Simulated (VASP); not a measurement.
# MnS (Browneite): energy above the fitted minimum against volume, fitted and tested on a withheld row

System: MnS (Browneite), 2 Mn and 2 S in the cell, space group I-4m2. From the study “A VASP study of MnS (Browneite) (PBEsol + U): structure first, properties next”.

Method: Birch-Murnaghan fit, PBEsol, DFT+U (Mn d 4 eV); plane waves and PAW (VASP 6.6.1). Semilocal functionals usually underestimate gaps. Only a few collinear orders were tried, on the cell as listed. No search among competing phases was made, and a listed structure need not be the one stable at ambient conditions. All values are for a static lattice at zero temperature.

Computed values, one withheld:

| volume (Å³/atom) | energy above the fitted minimum (eV/atom) |
| --- | --- |
| 20.61 | 0.02053 |
| 21.049 | 0.00983 |
| 21.487 | 0.00320 |
| 21.925 | 0.00025 |
| 22.364 | ? |
| 22.802 | 0.00397 |
| 23.241 | 0.01012 |

What energy above the fitted minimum should the row at volume = 22.364 Å³/atom hold? Fit a suitable law to the other rows.

**Law.** Energy against volume follows the Birch–Murnaghan form, which is a polynomial in the Eulerian strain: third order, a cubic in t = (V/21.925)^(−2/3) − 1. In symbols, E = c0 + c1 t + c2 t² + c3 t³, with energy above the fitted minimum in eV/atom.

**Fit.** Least squares on 6 rows gives c0 = 2.3843e-4, c1 = 0.0939837, c2 = 9.24216 and c3 = -0.598796.

| volume (Å³/atom) | t | computed | fit | computed − fit |
| --- | --- | --- | --- | --- |
| 20.61 | 0.042096 | 0.02053 | 0.020528 | 0.000002 |
| 21.049 | 0.027556 | 0.00983 | 0.009833 | -0.000003 |
| 21.487 | 0.013544 | 0.00320 | 0.003205 | -0.000005 |
| 21.925 | 0 | 0.00025 | 0.000238 | 0.000012 |
| 22.802 | -0.025808 | 0.00397 | 0.003979 | -0.000009 |
| 23.241 | -0.038115 | 0.01012 | 0.010116 | 0.000004 |

The slope vanishes at t = -0.005082, so the minimum lies at V = 21.925 × (1 + t)^(−3/2) = 22.09 Å³/atom. There B = V d²E/dV² = (4/9)(1 + t)² (d²E/dt²) / V = 59 GPa.

**Prediction.** At volume = 22.364 Å³/atom, t = -0.01313, so the law predicts 0.000599 eV/atom. The computed value is 0.00060 eV/atom, within one unit of its last digit of the prediction. The row lies between fitted rows, so this is an interpolation. The miss is of the size of the rounding of the printed values.

Measured cost of this study's runs, whether or not they are used above (VASP, PBEsol+U, spin-polarised, MnS, cutoff 400 eV), all on 4 MPI ranks of AMD EPYC 7R43 (Zen 3), shared host:

| run | atoms | k-mesh | runs | wall time |
| --- | --- | --- | --- | --- |
| SCF | 2 | 7×7×7 | 1 | 22 s |
| SCF | 4 | 7×7×7 | 2 | 95 s to 2.4 min each |
| cell relaxation | 4 | 8×8×8 | 1 | 12 min |
| SCF | 4 | 8×8×8 | 8 | 1.9 to 4.1 min each |
| SCF and bands | 4 | 8×8×8 | 1 | 6.3 min |
| SCF and DOS | 4 | 12×12×12 | 1 | 7.8 min |
| SCF and optical response | 4 | 11×11×11 | 1 | 7.4 min |

[Hosts, paths, dates, database ids (printed as entryN), source tags and the programs' standing remarks are cut or masked in the printed files.]

[A measured line is paired with the nearest computed mode of its activity, which favours agreement.]

[In band tables of VASP the shares of atoms and orbitals are scaled to a sum of 1 inside the atoms' spheres.]
